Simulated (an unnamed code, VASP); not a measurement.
**LaTe: VASP beside the unnamed code**

```
CELL_PARAMETERS angstrom
0.00000 3.24411 3.24411
3.24411 0.00000 3.24411
3.24411 3.24411 0.00000
ATOMIC_POSITIONS crystal
La 0.00000 0.00000 0.00000
Te 0.50000 0.50000 0.50000
```

Alike in both runs: task relaxation of cell and atoms; functional LDA; k mesh 12 × 12 × 12; occupations gaussian, width 0.1 eV; no spin polarisation.

|  | VASP | unnamed code |
| --- | --- | --- |
| version | VASP 6.6.1 | unnamed code |
| potentials or method | VASP PAW LDA potentials, release 64 (La, Te) | scalar-relativistic, plane waves, PAW |
| plane-wave cutoff (eV) | 600 | 420 |
| valence electrons in the cell | 17 | 27 |

|  | VASP | unnamed code | unnamed code less VASP |
| --- | --- | --- | --- |
| gap on the k mesh at the Fermi level, each at its own relaxed structure (eV) | none | none | - |
| relaxed volume (Å³/atom) | 31.93 | 31.92 | -0.007 |
| relaxed cell length with the largest relative difference (Å) | 4.487 | 4.486 | -0.0004 |
| energy change over the relaxation (meV/atom) | -28 | -28 | -0.7 |

A gap of «none» marks a metal or a gap that the smearing closes. The two sets of potentials don't hold the same shells in valence.

The runs have no spin-orbit coupling, so splittings on La, Te are missing. Zero-point motion and thermal expansion aren't in these numbers. LDA usually gives volumes a few per cent too small.

Cost of the runs:

|  | VASP | unnamed code |
| --- | --- | --- |
| wall time | not given | 34 s |
| run on | 1 core | 1 thread |
| processor | Intel Xeon 6975P-C (Granite Rapids) | not recorded |
| launch command | `mpirun -np 1 vasp_std > vasp.out` | `dft run input.yaml --threads 1 --pin off --max-ram 2560MiB --backend cpu --events-out ev --progress --plain --runs-dir out` |

Each time is that of a single run on a host shared with other jobs, which can slow it. The unnamed code's time covers its whole relaxation, of 5 steps. The unnamed code was a development build.
